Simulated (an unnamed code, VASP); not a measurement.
## ZrS2: VASP beside the unnamed code

Aim: how closely do two programs agree when they are given the same cell, functional and k mesh? The cell comes out of the VASP series on this material, whose earlier steps may have relaxed, scaled or displaced it; both programs get it as it stands.

Method: plane waves, with VASP 6.6.1 beside it; relaxation of cell and atoms at LDA, in the unnamed code.

**1. Starting point**

Symmetry: P-3m1, No. 164, trigonal system. Conventional cell: a = 3.597 Å, b = 3.597 Å, c = 5.638 Å, α = 90.00°, β = 90.00°, γ = 120.00°. Nearest to Zr lie 6 S at 2.53 Å. Nearest to S lie 3 Zr at 2.53 Å. Farther neighbours and most contacts between anions are not listed.

**2. The unnamed code: relaxation of cell and atoms, LDA**

The unnamed code runs on its default PAW (the set named soft_2) files.

The relaxed volume is the usual yardstick between codes: its relative difference is about their pressure difference at one cell divided by the bulk modulus.

input.yaml reads:

```yaml
crystal:
  lattice:
    - [3.5966048044, 0.0, 0.0]
    - [-1.7983024022, 3.1147511279, 0.0]
    - [0.0, 0.0, 5.6381055781]
  atoms:
    - { symbol: Zr, position: [0.0, 0.0, 0.0] }
    - { symbol: S, position: [0.66666667, 0.33333333, 0.7424126878] }
    - { symbol: S, position: [0.33333333, 0.66666667, 0.2575873122] }
hamiltonian:
  xc: lda
  pseudopotentials: { kind: paw }
kpoints:
  mp_grid: { grid: [7, 7, 4] }
scf:
  occupations: { method: gaussian, width: 0.05 }
relax:
  f_tol: 0.01
  max_steps: 60
  cell: { stress_tol: 0.05 }
output:
  forces: true
  stress: true
```

On the command line:

```sh
> dft run input.yaml --threads 4 --pin off --max-ram 9216MiB --backend cpu --events-out ev --progress --plain --runs-dir out
```

Numbers of over 12 decimals in the logs are rounded to 6 here.

The log of the run:

```text
Engine: dft, aarch64-unknown-linux-gnu
Pseudopotentials: kind: paw
Pseudopotential: Zr, paw, valence charge 12, recommended cutoff 420 eV (normal), Zr.paw
Pseudopotential: S, paw, valence charge 6, recommended cutoff 420 eV (normal), S.paw
Functional definition: SPW92
  exchange = slater_x
  correlation = pw_c
Crystal: 3 atoms, lattice volume = 63.161 Å³
Basis set: ecut = 420 eV, 1231 PW (Γ)
Bands: 16, of which v1, the nominal top of the filled ones, is band 12 counted from 1 (11 counted from 0)
Symmetry: 12 space group operations
Space group: P-3m1 (ITA 164), of the structure as read, at distance tolerance 4.0e-5 Å
k-points: 28 of 196
Non-local potential: Zr, projectors of the file, l = 0: 3, l = 1: 2, l = 2: 2, l = 3: 2
Non-local potential: S, projectors of the file, l = 0: 2, l = 1: 2, l = 2: 2
PAW form: soft (Blöchl's): semilocal exchange-correlation on the pseudo side does not see the compensation charge
PAW frozen core: Zr, regenerated for the run's functional, and the local potential with it (the file was generated under x = pbe(κ = 0.804, μ = 0.219515), c = pbe(β = 0.066725))
PAW frozen core: S, regenerated for the run's functional, and the local potential with it (the file was generated under x = pbe(κ = 0.804, μ = 0.219515), c = pbe(β = 0.066725))
PAW one-centre angular grid: Zr, 590 points (default); XC on 64 Gauss nodes
PAW one-centre angular grid: S, 110 points (default); XC on 64 Gauss nodes
Initial density: superposition of atomic densities (neutral atoms: chi_scale 0, normalization atom), corrected by the library's trained network
Initial wavefunctions: pseudopotential atomic-orbital guess
Functional: x = slater, c = lda
SCF iter   1: F=—  HF=-5821.277599 eV  |F-HF|=—  |Δ(HF+E_count)|=         —  Δρ=6.49e-3  dr2=3.74e-2  ethr=1.77e-3  ⟨swp⟩=5.1  Hψ=2464  notcnv=0
preconditioner: auto → Resta (q_TF=auto, 2.322 Å⁻¹)  ε∞=6.6  [insulator: Δε(μ)=0.442 eV  Ē_g=7.881 eV  σ=0.050 eV  W_gap=1.00  n_scr=22 (ndim 8)  ℏωp=18.7 eV  f_vac=0.007  D(μ)=0.00/eV (n_scr^D=0)  ε∞_Penn≈6.6]
SCF iter   2: F=—  HF=-5821.270883 eV  |F-HF|=—  |Δ(HF+E_count)|=   6.72e-3  Δρ=2.95e-3  dr2=2.71e-3  ethr=1.56e-4  ⟨swp⟩=2.0  Hψ=742  notcnv=0
SCF iter   3: F=—  HF=-5821.270421 eV  |F-HF|=—  |Δ(HF+E_count)|=   4.62e-4  Δρ=1.27e-3  dr2=6.44e-4  ethr=1.13e-5  ⟨swp⟩=1.0  Hψ=448  notcnv=0
SCF iter   4: F=—  HF=-5821.270334 eV  |F-HF|=—  |Δ(HF+E_count)|=   8.66e-5  Δρ=1.37e-4  dr2=2.22e-5  ethr=2.68e-6  ⟨swp⟩=1.6  Hψ=566  notcnv=0
SCF iter   5: F=—  HF=-5821.270334 eV  |F-HF|=—  |Δ(HF+E_count)|=   2.38e-7  Δρ=3.62e-5  dr2=9.74e-7  ethr=9.23e-8  ⟨swp⟩=2.4  Hψ=687  notcnv=0
SCF iter   6: F=-5821.270335 eV  HF=-5821.270335 eV  |F-HF|=5.33e-9  |Δ(HF+E_count)|=   4.03e-7  Δρ=5.22e-6  dr2=2.28e-8  ethr=4.17e-10  ⟨swp⟩=5.0  Hψ=1642  notcnv=0
SCF 1 converged in 6 iterations: F = -5821.270335 eV  dr2 = 2.28e-8
  greatest PAW one-centre occupation: 0.997 electrons in one spin orbital (limit 2), on the Zr atom at site 0 (counted from 0), in its partial waves of l = 0
relax step   1: F+E_penalty+E_count = -5821.27033458 eV  Δ(F+E_penalty+E_count) = +0.000e0 eV  max|allowed force component| = 2.710e-2 eV/Å  Δτ_max = 0.0000 Å  P = -0.048 GPa  Ω = 63.161 Å³  (6 SCF iters, dr2 threshold 1.00e-7 eV, accepted)
[...]
relax step   2: F+E_penalty+E_count = -5821.27018317 eV  Δ(F+E_penalty+E_count) = +1.514e-4 eV  max|allowed force component| = 4.152e-2 eV/Å  Δτ_max = 0.0119 Å  P = +0.070 GPa  Ω = 63.526 Å³  energy of the carried Pulay correction = -4.441e-5 eV  (5 SCF iters, dr2 threshold 4.59e-8 eV, rejected (line search))
[...]
relax step   3: F+E_penalty+E_count = -5821.27043032 eV  Δ(F+E_penalty+E_count) = -9.573e-5 eV  max|allowed force component| = 1.161e-3 eV/Å  Δτ_max = 0.0047 Å  P = +0.006 GPa  Ω = 63.301 Å³  energy of the carried Pulay correction = -1.708e-5 eV  (7 SCF iters, accepted)
[...]
relax step   4: F+E_penalty+E_count = -5821.27044541 eV  Δ(F+E_penalty+E_count) = -1.509e-5 eV  max|allowed force component| = 1.163e-3 eV/Å  Δτ_max = 0.0000 Å  P = +0.006 GPa  Ω = 63.301 Å³  stress off target by 2.22e-2 GPa  SCF on the basis re-selected at this cell (its energy is not comparable with the rows above)  (3 SCF iters)
basis re-selected at this cell: Δ(F+E_penalty+E_count) = -1.509e-5 eV, ΔP = +0.000 GPa vs the last step (what re-selecting the basis moved, of the pressure what is left beyond the Pulay correction that the steps carried, after the strain that the cell walked since its last selection, with what the two solves' SCF thresholds leave and, on support functions, any second-order correction that the steps lacked; it is no m [...]
SCF converged after 3 iterations
Free energy (F): -5821.270445 eV
Harris-Foulkes:  -5821.270445 eV  (|F-HF|=6.37e-12)
Internal energy: -5821.270445 eV  (E = F + TS)
E sigma→0 (E₀):  -5821.270445 eV
Fermi energy:    8.332846 eV
--- Per-component energies (eV) ---
  E_band       = -146.737619
  E_kinetic    = 549.937297
  E_local      = -1203.749537  (includes V_loc(G=0)·N_el)
  E_nonlocal   = 141.040987
  E_hartree    = 413.957582
  E_xc         = -354.624964
  E_vxc        = -368.146390  (∫ρ·V_xc dr)
  E_paw        = -3986.192063  (= ΣΔE_a)
  E_vpaw       = -93.735177  (= ΣTr[D̂ρ^β])
  E_aug_tail   = 0.000025  (compensation charges beyond the density's cutoff)
  E_ewald      = -1382.316569
  E_core_change = 0.676796  (= ΣΔE_core)
  E_smearing   = -0.000000  (= −TS)
  E_closure    = 0.000000  (closes the sum)
  Σ components = -5821.270445   (vs F -5821.270445, Δ=0.00e0)
--- Forces (eV/Å), atoms counted from 1 ---
  atom   1  Zr     0.00000000     0.00000000     0.00000000
  atom   2  S      0.00000000     0.00000000     0.00116251
  atom   3  S      0.00000000    -0.00000000    -0.00116251
  max |Σ_I F_I| component: 3.70e-17 eV/Å
--- Stress (GPa, compression-positive) ---
       -0.001680       0.000000       0.000000
        0.000000      -0.001680       0.000000
       -0.000000       0.000000       0.022190
  P = ⅓ Tr σ = 0.0063 GPa (0.063 kbar)
--- Relaxed structure (3 steps of the walk, 2 accepted, 1 SCFs on fresh bases) ---
  F+E_penalty+E_count = -5821.27044541 eV   max|allowed force component| = 1.163e-3 eV/Å   (the final SCF, on the basis selected at the relaxed cell)
  cell:  # Å, volume = 63.3014 Å³
    - [3.597851, 0.0, 0.0]
    - [-1.798925, 3.115830, 0]
    - [0.0, 0, 5.646718]
  atoms:
    - { symbol: Zr, position: [0, 0, 0] }
    - { symbol: S, position: [0.666667, 0.333333, 0.743239] }
    - { symbol: S, position: [0.333333, 0.666667, 0.256761] }
```

Elapsed: 1.9 s, on 4 threads of Arm Neoverse V1, shared host; peak memory 0.35 GiB; 6.4 s of CPU time.

**3. VASP: relaxation of cell and atoms, LDA**

The same cell, functional (in two slightly different forms), mesh and smearing now go to VASP, with its own data sets and cutoff.

Lines of VASP's logs that name or quote its potential files are left out.

INCAR reads:

```
SYSTEM = ZrS2
PREC = Accurate
ENCUT = 400
EDIFF = 1E-06
NELM = 100
ISMEAR = 0
SIGMA = 0.05
LREAL = .FALSE.
ALGO = Normal
GGA = CA
NBANDS = 18
LORBIT = 11
LWAVE = .FALSE.
LCHARG = .FALSE.
KPAR = 2
IBRION = 2
NSW = 60
ISIF = 3
EDIFFG = -0.01
```

POSCAR reads:

```
ZrS2
1.0
    3.5966048044      0.0000000000      0.0000000000
   -1.7983024022      3.1147511279      0.0000000000
    0.0000000000      0.0000000000      5.6381055781
Zr S
1 2
Direct
    0.0000000000      0.0000000000      0.0000000000
    0.6666666700      0.3333333300      0.7424126878
    0.3333333300      0.6666666700      0.2575873122
```

KPOINTS reads:

```
Automatic mesh
0
Gamma
7 7 4
0 0 0
```

The projector-augmented-wave data sets are Zr_sv and S (LDA family, release 64).

On the command line:

```sh
> mpirun -np 2 vasp_std
```

The log of the run:

```text
[banner, memory and clock lines left out]
running    2 mpi-ranks, on    1 nodes
 distrk:  each k-point on    1 cores,    2 groups
 distr:  one band on    1 cores,    1 groups

 POSCAR found type information on POSCAR ZrS
 POSCAR found :  2 types and       3 ions
 LDA part: xc-table for (Slater(with rela. corr.)+CA(PZ))
 , standard interpolation
 POSCAR, INCAR and KPOINTS ok, starting setup
 FFT: planning ... GRIDC
 FFT: planning ... GRID_SOFT
 FFT: planning ... GRID
 WAVECAR not read
 entering main loop
       N       E                     dE             d eps       ncg     rms          rms(c)
DAV:   1     0.139593101839E+03    0.13959E+03   -0.10656E+04  1008   0.102E+03
DAV:   2    -0.174763065004E+02   -0.15707E+03   -0.15411E+03  1306   0.266E+02
DAV:   3    -0.251862094761E+02   -0.77099E+01   -0.76849E+01  1700   0.539E+01
DAV:   4    -0.253288795059E+02   -0.14267E+00   -0.14256E+00  1400   0.672E+00
DAV:   5    -0.253322272282E+02   -0.33477E-02   -0.33473E-02  1544   0.863E-01    0.176E+01
DAV:   6    -0.234891137706E+02    0.18431E+01   -0.61337E+00  1172   0.140E+01    0.844E+00
DAV:   7    -0.233989083792E+02    0.90205E-01   -0.57937E-01  1412   0.422E+00    0.387E+00
DAV:   8    -0.233930754506E+02    0.58329E-02   -0.84801E-02  1314   0.168E+00    0.721E-01
DAV:   9    -0.233914089824E+02    0.16665E-02   -0.10121E-02  1160   0.692E-01    0.448E-01
DAV:  10    -0.233914844247E+02   -0.75442E-04   -0.18227E-03  1344   0.316E-01    0.307E-01
DAV:  11    -0.233914232463E+02    0.61178E-04   -0.13150E-04  1262   0.912E-02    0.600E-02
DAV:  12    -0.233914236674E+02   -0.42117E-06   -0.28834E-05  1252   0.347E-02    0.273E-02
DAV:  13    -0.233914224397E+02    0.12278E-05   -0.66459E-06  1128   0.150E-02    0.796E-03
DAV:  14    -0.233914224181E+02    0.21581E-07   -0.21521E-07   644   0.293E-03
   1 F= -.23391422E+02 E0= -.23391422E+02  d E =-.233914E+02
 curvature:   0.00 expect dE= 0.000E+00 dE for cont linesearch  0.000E+00
 trial: gam= 0.00000 g(F)=  0.309E-05 g(S)=  0.603E-06 ort = 0.000E+00 (trialstep = 0.100E+01)
 search vector abs. value=  0.370E-05
 reached required accuracy - stopping structural energy minimisation
```

From OUTCAR (step 3):

```text
ion  position               nearest neighbor table
   1  0.000  0.000  0.000-   2 2.53   3 2.53   3 2.53   2 2.53   2 2.53   3 2.53
   2  0.667  0.333  0.742-   1 2.53   1 2.53   1 2.53
   3  0.333  0.667  0.258-   1 2.53   1 2.53   1 2.53

  LATTYP: Found a hexagonal cell.
 ALAT       =     3.5966048044
 C/A-ratio  =     1.5676188752

 Subroutine GETGRP returns: Found 12 space group operations
 (whereof 12 operations were pure point group operations)

The static configuration has the point symmetry D_3d.

 Found     28 irreducible k-points:

   k-points           NKPTS =     28   k-points in BZ     NKDIM =     28   number of bands    NBANDS=     18

   dimension x,y,z NGX =    24 NGY =   24 NGZ =   40
   dimension x,y,z NGXF=    48 NGYF=   48 NGZF=   80

   ENCUT  =  400.0 eV  29.40 Ry    5.42 a.u.   5.87  5.87  9.19*2*pi/ulx,y,z

   NELECT =      24.0000    total number of electrons

 k-points in reciprocal lattice and weights: Automatic mesh
   0.00000000  0.00000000  0.00000000       0.005
   0.14285714  0.00000000  0.00000000       0.031
   0.28571429  0.00000000  0.00000000       0.031
   0.42857143  0.00000000  0.00000000       0.031
   0.14285714  0.14285714  0.00000000       0.031
   0.28571429  0.14285714  0.00000000       0.061
   0.42857143  0.14285714  0.00000000       0.031
   0.28571429  0.28571429  0.00000000       0.031
   0.00000000  0.00000000  0.25000000       0.010
[...]
0.42857143  0.14285714  0.50000000       0.031
   0.28571429  0.28571429  0.50000000       0.031

 average (electrostatic) potential at core
       1 -78.0708       2 -85.6626       3 -85.6626

 E-fermi :   5.8570

 k-point     1 :       0.0000    0.0000    0.0000
  band No.  band energies     occupation
    ...
      8       2.4562      2.00000
      9       2.4562      2.00000
     10       5.3138      2.00000
     11       5.3138      2.00000
     12       5.5675      2.00000
     13       6.8406      0.00000
     14       6.8406      0.00000
     15       7.5258      0.00000
     16      10.1851      0.00000
     17      10.1851      0.00000
    ...

 k-point     2 :       0.1429    0.0000    0.0000
  band No.  band energies     occupation
    ...
      8       2.2822      2.00000
      9       2.5876      2.00000
     10       4.0351      2.00000
     11       4.7544      2.00000
     12       5.4141      2.00000
     13       6.8764      0.00000
     14       7.4587      0.00000
     15       7.7874      0.00000
     16       9.9356      0.00000
     17      10.2165      0.00000
    ...

 k-point     3 :       0.2857    0.0000    0.0000
  band No.  band energies     occupation
    ...
      8       1.9879      2.00000
      9       2.4782      2.00000
     10       2.7965      2.00000
     11       4.1666      2.00000
     12       4.5178      2.00000
     13       6.5305      0.00000
     14       8.1650      0.00000
     15       8.4498      0.00000
     16      10.6773      0.00000
     17      10.7261      0.00000
    ...

  Total        0.0008569      0.0008569     -0.0060046     -0.0000000      0.0000000     -0.0000000
  in kB        0.0217365      0.0217365     -0.1523159     -0.0000000      0.0000000     -0.0000000
  external PRESSURE =      -0.0362810 kB  Pullay stress =       0.0000000 kB

  energy-cutoff  :      400.00
  volume of cell :       63.16
      direct lattice vectors                 reciprocal lattice vectors
     3.596604804  0.000000000  0.000000000     0.278040000  0.160526469  0.000000000
    -1.798302402  3.114751128  0.000000000     0.000000000  0.321052938  0.000000000
     0.000000000  0.000000000  5.638105578     0.000000000  0.000000000  0.177364540

 POSITION                                       TOTAL-FORCE (eV/Angst)
 -----------------------------------------------------------------------------------
      0.00000      0.00000      0.00000         0.000000      0.000000      0.000000
      1.79830      1.03825      4.18580         0.000000      0.000000      0.005663
     -0.00000      2.07650      1.45230        -0.000000     -0.000000     -0.005663
 -----------------------------------------------------------------------------------
    total drift:                                0.000000      0.000000      0.000000

  FREE ENERGIE OF THE ION-ELECTRON SYSTEM (eV)
  ---------------------------------------------------
  free  energy   TOTEN  =       -23.3914224181 eV

  energy  without entropy=      -23.3914224181  energy(sigma->0) =      -23.39142242

 reached required accuracy - stopping structural energy minimisation

 total charge
# of ion       s       p       d       tot
------------------------------------------
    1        2.181   6.031   1.524   9.735
    2        1.346   2.404   0.000   3.750
    3        1.346   2.404   0.000   3.750
--------------------------------------------------
tot          4.872  10.839   1.524  17.235

[... 3 further parts left out ...]
```

The bonds form layers, held to each other by dispersion, which LDA lacks; its overbinding stands in for it by accident. The run keeps the 12 symmetry operations of its start, so it cannot find a distortion of lower symmetry.

**4. Differences**

Known differences besides the PAW data sets themselves: the two LDA forms differ slightly; both relaxations stop at a tolerance, which leaves soft axes loose, and VASP keeps its plane-wave basis; the cutoff is 420 eV in the unnamed code and 400 eV in VASP; the unnamed code makes its cores anew for this functional, VASP keeps those of its LDA data sets; the unnamed code adds a Pulay correction to the stress that steers its cell, VASP none. Total energies have different zeros and are not compared.

Compared:

```
                                         quantity  unnamed  VASP  difference
                                      volume (Å³)   63.30  63.16     +0.22 %
edge a after relaxation, in the typed setting (Å)   3.598  3.597     +0.04 %
edge c after relaxation, in the typed setting (Å)   5.647  5.638     +0.15 %
```

The walks stopped with 0.01 GPa left in the unnamed code and 0.00 GPa in VASP; each walk ends within a tolerance, so the volume difference is uncertain by about these residues over the bulk modulus, most in soft cells.

**5. Results**

| Item | Value |
| --- | --- |
| difference in volume (relaxation of cell and atoms, LDA) | 0.22 % |

In words: The difference in volume is 0.22 % (relaxation of cell and atoms, LDA), within the 1.2 % picked in this series as the mark of a large difference, as far as the stopping tolerances let one tell. Differences of this kind measure data sets and numerical settings, not the functional's error against experiment.

[Lines on the potential files, build, host, timing and source positions are cut from VASP's logs without a mark.]

[Logs are printed without paths, hosts, clocks, repeated set-up lines and the standing remarks that a program may print on its own settings, such as how far it seeks lower states.]

[Hosts, paths, dates, database ids (printed as entryN), source tags and the programs' standing remarks are cut or masked in the printed files.]
